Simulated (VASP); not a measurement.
# SmClO (P4/nmm) in VASP: single point with PBEsol

Aim: the single point of SmClO with PBEsol.

Program: VASP 6.6.1. These are calculated values, not measurements. Logs are shortened: lines on timing, memory, paths and dates and some standing lists are left out, and cuts for length are marked.

### Step 1. The cell of the first run

Symmetry: P4/nmm, No. 129, tetragonal system. Conventional cell: a = 3.982 Å, b = 3.982 Å, c = 6.721 Å, α = 90.00°, β = 90.00°, γ = 90.00°. Within 3.2 Å of Sm (site symmetry 4mm) lie 4 O at 2.30 Å and 5 Cl at 3.09 to 3.12 Å. Cl (site symmetry 4mm) has 6 Sm at 3.09 to 3.63 Å and 4 O at 3.19 Å and 8 Cl at 3.31 to 3.98 Å within 4.1 Å. O (site symmetry -4m2) has 4 Sm at 2.30 Å and 4 O at 2.82 Å within 3.0 Å.

### Step 2. Single point, PBEsol, collinear spin, antiferromagnetic start

File INCAR:

```
SYSTEM = SmClO
  PREC = Accurate
  ENCUT = 600
  EDIFF = 1E-6
  ISMEAR = 0
  SIGMA = 0.1
  LREAL = .FALSE.
  LASPH = .TRUE.
  NELM = 200
  ALGO = Normal
  ISIF = 2
  LWAVE = .FALSE.
  LCHARG = .TRUE.
  ISPIN = 2
  MAGMOM = 5 -5 0 0 0 0
  LORBIT = 11
  LMAXMIX = 6
  GGA = PS
  LELF = .TRUE.
  LVHAR = .TRUE.
  NBANDS = 42
  GGA_COMPAT = .FALSE.
```

File KPOINTS:

```
regular mesh
0
G
  4 4 4
  0 0 0
```

File POSCAR:

```
SmClO
1.0
    3.9820000000      0.0000000000      0.0000000000
    0.0000000000      3.9820000000      0.0000000000
    0.0000000000      0.0000000000      6.7210000000
Sm Cl O
2 2 2
Direct
    0.0000000000      0.5000000000      0.1700000000
    0.5000000000      0.0000000000      0.8300000000
    0.0000000000      0.5000000000      0.6300000000
    0.5000000000      0.0000000000      0.3700000000
    0.0000000000      0.0000000000      0.0000000000
    0.5000000000      0.5000000000      0.0000000000
```

Potentials or basis: VASP PAW PBE potentials, release 64 (Sm, Cl, O).

Started as:

```console
$ cat potpaw_PBE.64/Sm/POTCAR potpaw_PBE.64/Cl/POTCAR potpaw_PBE.64/O/POTCAR > POTCAR
$ mpirun -np 1 vasp_std > vasp.out
```

OUTCAR:

```text
SYSTEM = SmClO
   PREC = Accurate
   ENCUT = 600
   EDIFF = 1E-6
   ISMEAR = 0
   LREAL = .FALSE.
   LASPH = .TRUE.
   NELM = 200
   ISIF = 2
   ISPIN = 2
   LORBIT = 11
   GGA = PS

 ion  position               nearest neighbor table
   1  0.000  0.500  0.170-   5 2.30   6 2.30   5 2.30   6 2.30   3 3.09
   2  0.500  0.000  0.830-   5 2.30   6 2.30   6 2.30   5 2.30   4 3.09
   3  0.000  0.500  0.630-   1 3.09
   4  0.500  0.000  0.370-   2 3.09
   5  0.000  0.000  0.000-   1 2.30   2 2.30   1 2.30   2 2.30
   6  0.500  0.500  0.000-   1 2.30   2 2.30   2 2.30   1 2.30

  LATTYP: Found a simple tetragonal cell.
 ALAT       =     3.9820000000
 C/A-ratio  =     1.6878453039

  Lattice vectors:

 A1 = (   3.9820000000,   0.0000000000,   0.0000000000)
 A2 = (   0.0000000000,   3.9820000000,   0.0000000000)
 A3 = (   0.0000000000,   0.0000000000,   6.7210000000)

Analysis of symmetry for initial positions (statically):
=====================================================================
 Subroutine PRICEL returns:
 Original cell was already a primitive cell.

 Routine SETGRP: Setting up the symmetry group for a
 simple tetragonal supercell.

 Subroutine GETGRP returns: Found 16 space group operations
 (whereof  8 operations were pure point group operations)
 out of a pool of 16 trial point group operations.

The static configuration has the point symmetry D_2d.
 The point group associated with its full space group is D_4h.

Analysis of symmetry for dynamics (positions and initial velocities):
=====================================================================
 Subroutine PRICEL returns:
 Original cell was already a primitive cell.

 Routine SETGRP: Setting up the symmetry group for a
 simple tetragonal supercell.

 Subroutine GETGRP returns: Found 16 space group operations
 (whereof  8 operations were pure point group operations)
 out of a pool of 16 trial point group operations.

The dynamic configuration has the point symmetry D_2d.
 The point group associated with its full space group is D_4h.

Analysis of structural, dynamic, and magnetic symmetry:
=====================================================================
 Subroutine PRICEL returns:
 Original cell was already a primitive cell.

 Routine SETGRP: Setting up the symmetry group for a
 simple tetragonal supercell.

 Subroutine GETGRP returns: Found 16 space group operations
 (whereof  8 operations were pure point group operations)
 out of a pool of 16 trial point group operations.

The overall configuration has the point symmetry D_2d.
 The point group associated with its full space group is D_4h.

 Subroutine INISYM returns: Found 16 space group operations
 (whereof  8 operations are pure point group operations),
 and found     1 'primitive' translations

----------------------------------------------------------------------------------------

                                     Primitive cell

  volume of cell :     106.5704

  direct lattice vectors                    reciprocal lattice vectors
     3.982000000  0.000000000  0.000000000     0.251130085  0.000000000  0.000000000
     0.000000000  3.982000000  0.000000000     0.000000000  0.251130085  0.000000000
     0.000000000  0.000000000  6.721000000     0.000000000  0.000000000  0.148787383

  length of vectors
     3.982000000  3.982000000  6.721000000     0.251130085  0.251130085  0.148787383

  position of ions in fractional coordinates (direct lattice)
     0.000000000  0.500000000  0.170000000
     0.500000000  0.000000000  0.830000000
     0.000000000  0.500000000  0.630000000
     0.500000000  0.000000000  0.370000000
     0.000000000  0.000000000  0.000000000
     0.500000000  0.500000000  0.000000000

  ion indices of the primitive-cell ions
   primitive index   ion index
[... 36 lines left out ...]
  0.250000  0.000000  0.000000      4.000000
  0.500000  0.000000  0.000000      2.000000
  0.250000  0.250000  0.000000      4.000000
  0.500000  0.250000  0.000000      4.000000
  0.500000  0.500000  0.000000      1.000000
[... 10 lines left out ...]
  0.500000  0.250000  0.500000      4.000000
  0.500000  0.500000  0.500000      1.000000
   k-points           NKPTS =     18   k-points in BZ     NKDIM =     18   number of bands    NBANDS=     42
   number of dos      NEDOS =    301   number of ions     NIONS =      6
   total plane-waves  NPLWV =  55296
   dimension x,y,z NGX =    32 NGY =   32 NGZ =   54
   dimension x,y,z NGXF=    64 NGYF=   64 NGZF=  108
   ions per type =               2   2   2
   NGX,Y,Z   is equivalent  to a cutoff of  13.36, 13.36, 13.36 a.u.
   NGXF,Y,Z  is equivalent  to a cutoff of  26.72, 26.72, 26.71 a.u.
 SYSTEM =  SmClO
   PREC   = accura    normal or accurate (medium, high low for compatibility)
   ISTART =      0    job   : 0-new  1-cont  2-samecut
   ICHARG =      2    charge: 1-file 2-atom 10-const
   ISPIN  =      2    spin polarized calculation?
   LNONCOLLINEAR =      F non collinear calculations
   LSORBIT =      F    spin-orbit coupling
   LASPH  =      T    aspherical Exc in radial PAW
   ENCUT  =  600.0 eV  44.10 Ry    6.64 a.u.   7.95  7.95 13.42*2*pi/ulx,y,z
   NELM   =    200;   NELMIN=  2; NELMDL= -5     # of ELM steps
   EDIFF  = 0.1E-05   stopping-criterion for ELM
   LREAL  =      F    real-space projection
   EDIFFG = 0.1E-04   stopping-criterion for IOM
   NSW    =      0    number of steps for IOM
   IBRION =     -1    ionic relax: 0-MD 1-quasi-New 2-CG
   NFREE  =      0    steps in history (QN), initial steepest desc. (CG)
   ISIF   =      2    stress and relaxation
   ISYM   =      2    0-nonsym 1-usesym 2-fastsym
   POTIM  = 0.5000    time-step for ionic-motion
   TEBEG  =    0.0;   TEEND  =   0.0 temperature during run
   PSTRESS=    0.0 pullay stress
   NELECT =      58.0000    total number of electrons
   NUPDOWN=      -1.0000    fix difference up-down
   EMIN   =  10.00;   EMAX   =-10.00  energy-range for DOS
   EFERMI =   0.00;   METHOD = LEGACY
   ISMEAR =     0;   SIGMA  =   0.10  broadening in eV -4-tet -1-fermi 0-gaus
   EFERMI_NEDOS =   21; number of points for ismear=-14 and -15
   IALGO  =     38    algorithm
   IMIX   =      4    mixing-type and parameters
     AMIX     =   0.40;   BMIX     =  1.00
     AMIX_MAG =   1.60;   BMIX_MAG =  1.00
  volume/ion in A,a.u.               =      17.76       119.86
  Fermi-wavevector in a.u.,A,eV,Ry     =   1.336612  2.525830 24.307239  1.786532
  Thomas-Fermi vector in A             =   2.465225
   LORBIT       =     11    0 simple, 1 ext, 2 COOP (PROOUT), +10 PAW based schemes
   GGA     = PS    functional components
   LHFCALC =     F    Hartree Fock is set to
   AEXX    =    0.0000 exact exchange contribution
   IVDW    =     0    specifies the selected vdW correction
   LEPSILON=     F    determine dielectric tensor
   LRPA    =     F    only Hartree local field effects (RPA)
 spin polarized calculation
 Gauss-broadening in eV      SIGMA  =   0.10
  energy-cutoff  :      600.00
  volume of cell :      106.57
 maximum number of plane-waves:      3592
 NGX is ok and might be reduce to    32
   NGX = 15   NGY = 15   NGZ = 27

 number of electron      57.9999981 magnetization       0.0000000

 number of electron      57.9999981 magnetization      -0.0000000

 Free energy of the ion-electron system (eV)
  ---------------------------------------------------
  ext. energy  EPLUGINS =         0.00000000
  ---------------------------------------------------
  free energy    TOTEN  =       -50.43458495 eV

  energy without entropy =      -50.30604196  energy(sigma->0) =      -50.37031345

 E-fermi :   2.9640     XC(G=0): -10.7181

 val. band max:        2.9622279990   @ k =   0.5000   0.0000   0.5000
 cond. band min:       2.9891424340   @ k =   0.5000   0.2500   0.2500
 fundamental gap:      0.0269144351
 Fermi energy:         2.9639668993

 spin component 1

 k-point     1 :       0.0000    0.0000    0.0000
  band No.  band energies     occupation
      1     -36.1825      1.00000
      2     -33.8836      1.00000
      3     -16.6528      1.00000
      4     -15.5712      1.00000
      5     -15.5712      1.00000
      6     -14.5976      1.00000
[... 781 lines left out ...]
     40       8.8753      0.00000
     41       8.8753      0.00000
 Fermi energy:         2.9639668993

 spin component 2

 k-point     1 :       0.0000    0.0000    0.0000
  band No.  band energies     occupation
      1     -36.1825      1.00000
      2     -33.8836      1.00000
      3     -16.6528      1.00000
      4     -15.5712      1.00000
      5     -15.5712      1.00000
      6     -14.5976      1.00000
[... 781 lines left out ...]
     40       8.8753      0.00000
     41       8.8753      0.00000
 [bands above 41 left out]

------------------------ aborting loop because EDIFF is reached ----------------------------------------

  FORCE on cell =-STRESS in cart. coord.  units (eV):
  Direction    XX          YY          ZZ          XY          YZ          ZX
  --------------------------------------------------------------------------------------
  -------------------------------------------------------------------------------------
  Total       -0.8415560     -0.8415560     -0.0799701      0.0000000     -0.0000000      0.0000000
  in kB      -12.6519424    -12.6519424     -1.2022698      0.0000000     -0.0000000      0.0000000
  external PRESSURE =      -8.8353848 kB  Pullay stress =       0.0000000 kB

 VOLUME and BASIS-vectors are now :
 -----------------------------------------------------------------------------
  energy-cutoff  :      600.00
  volume of cell :      106.57
      direct lattice vectors                 reciprocal lattice vectors
     3.982000000  0.000000000  0.000000000     0.251130085  0.000000000  0.000000000
     0.000000000  3.982000000  0.000000000     0.000000000  0.251130085  0.000000000
     0.000000000  0.000000000  6.721000000     0.000000000  0.000000000  0.148787383

 POSITION                                       TOTAL-FORCE (eV/Angst)
 -----------------------------------------------------------------------------------
      0.00000      1.99100      1.14257         0.000000     -0.000000      0.382669
      1.99100      0.00000      5.57843         0.000000     -0.000000     -0.382669
      0.00000      1.99100      4.23423         0.000000      0.000000      0.044421
      1.99100      0.00000      2.48677         0.000000      0.000000     -0.044421
      0.00000      0.00000      0.00000         0.000000      0.000000      0.000000
      1.99100      1.99100      0.00000         0.000000      0.000000      0.000000
 -----------------------------------------------------------------------------------
    total drift:                               -0.000000     -0.000000      0.000000

  FREE ENERGIE OF THE ION-ELECTRON SYSTEM (eV)
  ---------------------------------------------------
  free  energy   TOTEN  =       -50.4345849494 eV

  energy  without entropy=      -50.3060419603  energy(sigma->0) =      -50.37031345

 total charge

# of ion       s       p       d       f       tot
--------------------------------------------------
    1        2.021   5.649   0.522   5.235  13.427
    2        2.021   5.649   0.522   5.235  13.427
    3        1.586   3.509   0.000   0.000   5.096
    4        1.586   3.509   0.000   0.000   5.096
    5        1.560   3.457   0.000   0.000   5.017
    6        1.560   3.457   0.000   0.000   5.017
--------------------------------------------------
tot         10.334  25.231   1.045  10.470  47.080

 magnetization (x)

# of ion       s       p       d       f       tot
--------------------------------------------------
    1       -0.014  -0.079   0.046   5.038   4.991
    2        0.014   0.079  -0.046  -5.038  -4.991
    3       -0.000   0.008   0.000   0.000   0.008
    4        0.000  -0.008   0.000   0.000  -0.008
    5        0.000   0.000   0.000   0.000   0.000
    6        0.000   0.000   0.000   0.000   0.000
--------------------------------------------------
tot          0.000   0.000  -0.000   0.000  -0.000
```

It took 13 min on 1 thread of Intel Xeon Platinum 8488C (Sapphire Rapids), shared host; peak memory 0.39 GiB.

Results:

| Property | Result |
| --- | --- |
| Free energy | -50.4346 eV |
| Pressure | -0.9 GPa |
| Largest force | 0.383 eV/Å |
| Band gap on the k mesh | zero (filled and empty bands overlap) |
| Net moment | 0.00 μB per cell |
| Site moments | Sm +4.99, -4.99; Cl +0.01, -0.01; O +0.00 μB |
| Valence electrons inside the program's atomic spheres | Sm 13.43; Cl 5.10; O 5.02 |

Forces on the atoms (eV/Å):
```
Sm   0.000  0.000  0.383
Sm   0.000  0.000 -0.383
Cl   0.000  0.000  0.044
Cl   0.000  0.000 -0.044
O    0.000  0.000  0.000
O    0.000  0.000  0.000
```

Caveat: the k points lie up to 0.39 Å⁻¹ apart; the magnetic or orbital state may not be the lowest; the PAW data sets were made with another functional, which shifts forces and pressure a little; spin-orbit coupling is left out, which moves the levels of the heavy elements; semilocal functionals describe open f shells poorly, which spoils levels, moments and volumes.
